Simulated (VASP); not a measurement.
# BaZn (P4/mmm) in VASP: a series of runs

BaZn is run at these levels: PBEsol; tasks: single point.

All numbers are computed with VASP 6.6.1; they aren't measurements. Logs are shortened: lines on timing, memory, paths and dates and some standing lists are left out, and cuts for length are marked.

## 1. The cell of the first run

It takes space group P4/mmm (No. 123, tetragonal). Conventional cell: a = 4.079 Å, b = 4.079 Å, c = 3.997 Å, α = 90.00°, β = 90.00°, γ = 90.00°. Within 4.6 Å of Ba (site symmetry 4/mmm) lie 8 Zn at 3.51 Å and 6 Ba at 4.00 to 4.08 Å. Zn (site symmetry 4/mmm) has 8 Ba at 3.51 Å and 6 Zn at 4.00 to 4.08 Å within 4.6 Å.

## 2. Single point, PBEsol (strain -0.0200 x Voigt [1, 0, 0, 0, 0, 0])

INCAR

```
PREC = Accurate
ENCUT = 520
EDIFF = 1E-6
ISMEAR = 0
SIGMA = 0.15
LREAL = F
LASPH = T
NELM = 80
ALGO = Fast
ISIF = 2
LWAVE = F
LCHARG = F
GGA = PS
NBANDS = 18
```

KPOINTS

```
regular mesh
0
Gamma
  12 12 12
```

POSCAR

```
BaZn
1.0
    3.9969430732      0.0000000000      0.0000000000
    0.0000000000      4.0785133400      0.0000000000
    0.0000000000      0.0000000000      4.0785133400
Ba Zn
1 1
Direct
    0.0000000000      0.0000000000      0.0000000000
    0.5000000000      0.5000000000      0.5000000000
```

Potentials or basis: VASP PAW PBE potentials, release 64 (Ba_sv, Zn).

Started as:

```console
> cat potpaw_PBE.64/Ba_sv/POTCAR potpaw_PBE.64/Zn/POTCAR > POTCAR
> mpirun -np 1 vasp_std > vasp.out
```

OUTCAR:

```text
PREC = Accurate
   ENCUT = 520
   EDIFF = 1E-6
   ISMEAR = 0
   LREAL = F
   LASPH = T
   NELM = 80
   ISIF = 2
   GGA = PS

 ion  position               nearest neighbor table
   1  0.000  0.000  0.000-   2 3.51   2 3.51   2 3.51   2 3.51   2 3.51   2 3.51   2 3.51   2 3.51

   2  0.500  0.500  0.500-   1 3.51   1 3.51   1 3.51   1 3.51   1 3.51   1 3.51   1 3.51   1 3.51

  LATTYP: Found a simple tetragonal cell.
 ALAT       =     4.0785133400
 C/A-ratio  =     0.9800000000

  Lattice vectors:

 A1 = (   0.0000000000,   4.0785133400,   0.0000000000)
 A2 = (   0.0000000000,   0.0000000000,   4.0785133400)
 A3 = (   3.9969430732,   0.0000000000,   0.0000000000)

Analysis of symmetry for initial positions (statically):
=====================================================================
 Subroutine PRICEL returns:
 Original cell was already a primitive cell.

 Routine SETGRP: Setting up the symmetry group for a
 simple tetragonal supercell.

 Subroutine GETGRP returns: Found 16 space group operations
 (whereof 16 operations were pure point group operations)
 out of a pool of 16 trial point group operations.

The static configuration has the point symmetry D_4h.

Analysis of symmetry for dynamics (positions and initial velocities):
=====================================================================
 Subroutine PRICEL returns:
 Original cell was already a primitive cell.

 Routine SETGRP: Setting up the symmetry group for a
 simple tetragonal supercell.

 Subroutine GETGRP returns: Found 16 space group operations
 (whereof 16 operations were pure point group operations)
 out of a pool of 16 trial point group operations.

The dynamic configuration has the point symmetry D_4h.

 Subroutine INISYM returns: Found 16 space group operations
 (whereof 16 operations are pure point group operations),
 and found     1 'primitive' translations

----------------------------------------------------------------------------------------

                                     Primitive cell

  volume of cell :      66.4862

  direct lattice vectors                    reciprocal lattice vectors
     3.996943073  0.000000000  0.000000000     0.250191204  0.000000000  0.000000000
     0.000000000  4.078513340  0.000000000     0.000000000  0.245187380  0.000000000
     0.000000000  0.000000000  4.078513340     0.000000000  0.000000000  0.245187380

  length of vectors
     3.996943073  4.078513340  4.078513340     0.250191204  0.245187380  0.245187380

  position of ions in fractional coordinates (direct lattice)
     0.000000000  0.000000000  0.000000000
     0.500000000  0.500000000  0.500000000

  ion indices of the primitive-cell ions
   primitive index   ion index
                 1           1
                 2           2

----------------------------------------------------------------------------------------

 KPOINTS: regular mesh

Automatic generation of k-mesh.
 Grid dimensions read from file:
 generate k-points for:   12   12   12

 Generating k-lattice:

  Cartesian coordinates                     Fractional coordinates (reciprocal lattice)
     0.020849267  0.000000000  0.000000000     0.083333333  0.000000000  0.000000000
     0.000000000  0.020432282  0.000000000     0.000000000  0.083333333  0.000000000
     0.000000000  0.000000000  0.020432282     0.000000000  0.000000000  0.083333333

  Length of vectors
     0.020849267  0.020432282  0.020432282

  Shift w.r.t. Gamma in fractional coordinates (k-lattice)
     0.000000000  0.000000000  0.000000000

 Subroutine IBZKPT returns following result:
 ===========================================

 Found    196 irreducible k-points:

 Following reciprocal coordinates:
            Coordinates               Weight
  0.000000  0.000000  0.000000      1.000000
  0.083333  0.000000  0.000000      2.000000
  0.166667  0.000000  0.000000      2.000000
  0.250000  0.000000  0.000000      2.000000
  0.333333  0.000000  0.000000      2.000000
  0.416667  0.000000  0.000000      2.000000
[... 16 lines left out ...]
  0.083333  0.250000  0.000000      8.000000
  0.166667  0.250000  0.000000      8.000000
 [... further k-points ...]
   k-points           NKPTS =    196   k-points in BZ     NKDIM =    196   number of bands    NBANDS=     18
   number of dos      NEDOS =    301   number of ions     NIONS =      2
   total plane-waves  NPLWV =  27000
   dimension x,y,z NGX =    30 NGY =   30 NGZ =   30
   dimension x,y,z NGXF=    60 NGYF=   60 NGZF=   60
   ions per type =               1   1
   NGX,Y,Z   is equivalent  to a cutoff of  12.48, 12.23, 12.23 a.u.
   NGXF,Y,Z  is equivalent  to a cutoff of  24.96, 24.46, 24.46 a.u.
 SYSTEM =  unknown system
   PREC   = accura    normal or accurate (medium, high low for compatibility)
   ISTART =      0    job   : 0-new  1-cont  2-samecut
   ICHARG =      2    charge: 1-file 2-atom 10-const
   ISPIN  =      1    spin polarized calculation?
   LNONCOLLINEAR =      F non collinear calculations
   LSORBIT =      F    spin-orbit coupling
   LASPH  =      T    aspherical Exc in radial PAW
   ENCUT  =  520.0 eV  38.22 Ry    6.18 a.u.   7.43  7.58  7.58*2*pi/ulx,y,z
   NELM   =     80;   NELMIN=  2; NELMDL= -5     # of ELM steps
   EDIFF  = 0.1E-05   stopping-criterion for ELM
   LREAL  =      F    real-space projection
   EDIFFG = 0.1E-04   stopping-criterion for IOM
   NSW    =      0    number of steps for IOM
   IBRION =     -1    ionic relax: 0-MD 1-quasi-New 2-CG
   NFREE  =      0    steps in history (QN), initial steepest desc. (CG)
   ISIF   =      2    stress and relaxation
   ISYM   =      2    0-nonsym 1-usesym 2-fastsym
   POTIM  = 0.5000    time-step for ionic-motion
   TEBEG  =    0.0;   TEEND  =   0.0 temperature during run
   PSTRESS=    0.0 pullay stress
   NELECT =      22.0000    total number of electrons
   NUPDOWN=      -1.0000    fix difference up-down
   EMIN   =  10.00;   EMAX   =-10.00  energy-range for DOS
   EFERMI =   0.00;   METHOD = LEGACY
   ISMEAR =     0;   SIGMA  =   0.15  broadening in eV -4-tet -1-fermi 0-gaus
   EFERMI_NEDOS =   21; number of points for ismear=-14 and -15
   IALGO  =     68    algorithm
   IMIX   =      4    mixing-type and parameters
     AMIX     =   0.40;   BMIX     =  1.00
     AMIX_MAG =   1.60;   BMIX_MAG =  1.00
  volume/ion in A,a.u.               =      33.24       224.34
  Fermi-wavevector in a.u.,A,eV,Ry     =   1.132327  2.139788 17.444902  1.282164
  Thomas-Fermi vector in A             =   2.269028
   LORBIT       =      0    0 simple, 1 ext, 2 COOP (PROOUT), +10 PAW based schemes
   GGA     = PS    functional components
   LHFCALC =     F    Hartree Fock is set to
   AEXX    =    0.0000 exact exchange contribution
   IVDW    =     0    specifies the selected vdW correction
   LEPSILON=     F    determine dielectric tensor
   LRPA    =     F    only Hartree local field effects (RPA)
 non-spin polarized calculation
 RMM-DIIS sequential band-by-band and
 Gauss-broadening in eV      SIGMA  =   0.15
  energy-cutoff  :      520.00
  volume of cell :       66.49
 maximum number of plane-waves:      1813
 NGX is ok and might be reduce to    30
   NGX = 15   NGY = 15   NGZ = 15

 number of electron      22.0000010 magnetization

 Free energy of the ion-electron system (eV)
  ---------------------------------------------------
  ext. energy  EPLUGINS =         0.00000000
  ---------------------------------------------------
  free energy    TOTEN  =        -3.97064715 eV

  energy without entropy =       -3.95285784  energy(sigma->0) =       -3.96175250

 E-fermi :   2.1050     XC(G=0):  -9.0928

 val. band max:        2.0890218170   @ k =   0.3333   0.2500   0.2500
 cond. band min:       2.1156480415   @ k =   0.0833   0.4167   0.4167
 fundamental gap:      0.0266262246
 Fermi energy:         2.1050297698

 k-point     1 :       0.0000    0.0000    0.0000
  band No.  band energies     occupation
      1     -26.1127      2.00000
      2     -11.0732      2.00000
      3     -11.0732      2.00000
      4     -11.0310      2.00000
      5      -4.8903      2.00000
      6      -4.8895      2.00000
[... 10 lines left out ...]
     17       7.2142      0.00000
     18       7.2147      0.00000

 k-point     2 :       0.0833    0.0000    0.0000
  band No.  band energies     occupation
      1     -26.1089      2.00000
      2     -11.0879      2.00000
      3     -11.0685      2.00000
      4     -11.0685      2.00000
      5      -4.8881      2.00000
      6      -4.8833      2.00000
[... 10 lines left out ...]
     17       7.5436      0.00000
     18       7.5436      0.00000

 k-point     3 :       0.1667    0.0000    0.0000
  band No.  band energies     occupation
      1     -26.0986      2.00000
      2     -11.2380      2.00000
      3     -11.0556      2.00000
      4     -11.0556      2.00000
      5      -4.8843      2.00000
      6      -4.8644      2.00000
[... 10 lines left out ...]
     17       8.1426      0.00000
     18       8.1437      0.00000

 k-point     4 :       0.2500    0.0000    0.0000
  band No.  band energies     occupation
      1     -26.0845      2.00000
      2     -11.4321      2.00000
      3     -11.0378      2.00000
      4     -11.0378      2.00000
      5      -4.8791      2.00000
      6      -4.8392      2.00000
[... 375 lines left out ...]
      4     -11.0028      2.00000
      5      -4.8807      2.00000
      6      -4.8433      2.00000
[... 10 lines left out ...]
     17       8.8269      0.00000
     18       8.9528      0.00000

 k-point    23 :       0.0833    0.2500    0.0000
  band No.  band energies     occupation
      1     -26.0864      2.00000
      2     -11.4139      2.00000
      3     -11.0558      2.00000
      4     -11.0392      2.00000
      5      -4.8763      2.00000
      6      -4.8413      2.00000
[... 10 lines left out ...]
     17       8.3630      0.00000
     18       9.1626      0.00000

 k-point    24 :       0.1667    0.2500    0.0000
  band No.  band energies     occupation
      1     -26.0763      2.00000
      2     -11.3946      2.00000
      3     -11.1954      2.00000
      4     -11.0257      2.00000
      5      -4.8668      2.00000
      6      -4.8337      2.00000
[... 10 lines left out ...]
     17       7.5775      0.00000
     18       9.6183      0.00000

 [... further k-points ...]

------------------------ aborting loop because EDIFF is reached ----------------------------------------

  FORCE on cell =-STRESS in cart. coord.  units (eV):
  Direction    XX          YY          ZZ          XY          YZ          ZX
  --------------------------------------------------------------------------------------
  -------------------------------------------------------------------------------------
  Total       -0.1499523     -0.3400919     -0.3400919      0.0000000      0.0000000     -0.0000000
  in kB       -3.6135333     -8.1954938     -8.1954938      0.0000000      0.0000000     -0.0000000
  external PRESSURE =      -6.6681736 kB  Pullay stress =       0.0000000 kB

 VOLUME and BASIS-vectors are now :
 -----------------------------------------------------------------------------
  energy-cutoff  :      520.00
  volume of cell :       66.49
      direct lattice vectors                 reciprocal lattice vectors
     3.996943073  0.000000000  0.000000000     0.250191204  0.000000000  0.000000000
     0.000000000  4.078513340  0.000000000     0.000000000  0.245187380  0.000000000
     0.000000000  0.000000000  4.078513340     0.000000000  0.000000000  0.245187380

 POSITION                                       TOTAL-FORCE (eV/Angst)
 -----------------------------------------------------------------------------------
      0.00000      0.00000      0.00000         0.000000      0.000000      0.000000
      1.99847      2.03926      2.03926         0.000000      0.000000      0.000000
 -----------------------------------------------------------------------------------
    total drift:                                0.000000      0.000000      0.000000

  FREE ENERGIE OF THE ION-ELECTRON SYSTEM (eV)
  ---------------------------------------------------
  free  energy   TOTEN  =        -3.9706471532 eV

  energy  without entropy=       -3.9528578379  energy(sigma->0) =       -3.96175250
```

It took 2.6 min on 1 thread of Oxide Virtual Turin-like, shared host; peak memory 0.32 GiB.

Results:

| Quantity | Value |
| --- | --- |
| Free energy | -3.9706 eV |
| Pressure | -0.7 GPa |
| Band gap on the k mesh | zero (bands 11 and 12 overlap by 2.08 eV) |

Levels at points of the mesh, in eV from the Fermi level:
```csv
k point,band 8,band 9,band 10,band 11,band 12,band 13,band 14,band 15
"(0.00, 0.00, 0.00)",-6.92,-6.92,-5.38,0.50,0.50,3.84,3.84,4.11
"(0.50, 0.00, 0.00)",-6.92,-6.90,-3.19,-1.89,1.15,1.59,1.59,5.26
"(0.00, 0.50, 0.00)",-6.92,-6.90,-3.28,-1.92,1.07,1.58,1.85,5.36
"(0.50, 0.50, 0.00)",-6.96,-6.86,-3.74,0.79,0.88,1.01,3.15,3.27
"(0.00, 0.50, 0.50)",-6.95,-6.87,-3.82,0.80,0.80,0.91,3.40,3.40
"(0.50, 0.50, 0.50)",-6.87,-6.86,-1.81,-1.28,-1.28,-1.24,5.94,5.94
```

Caveat: the cell differs from its parent crystal (strain -0.0200 x Voigt [1, 0, 0, 0, 0, 0]); the PAW data sets were made with another functional, which shifts forces and pressure a little; spin-orbit coupling is left out, which moves the levels of the heavy elements.

(Continued in part 2 of 2.)

The gap in the log of VASP goes by the Fermi energy; the results here count the filled bands.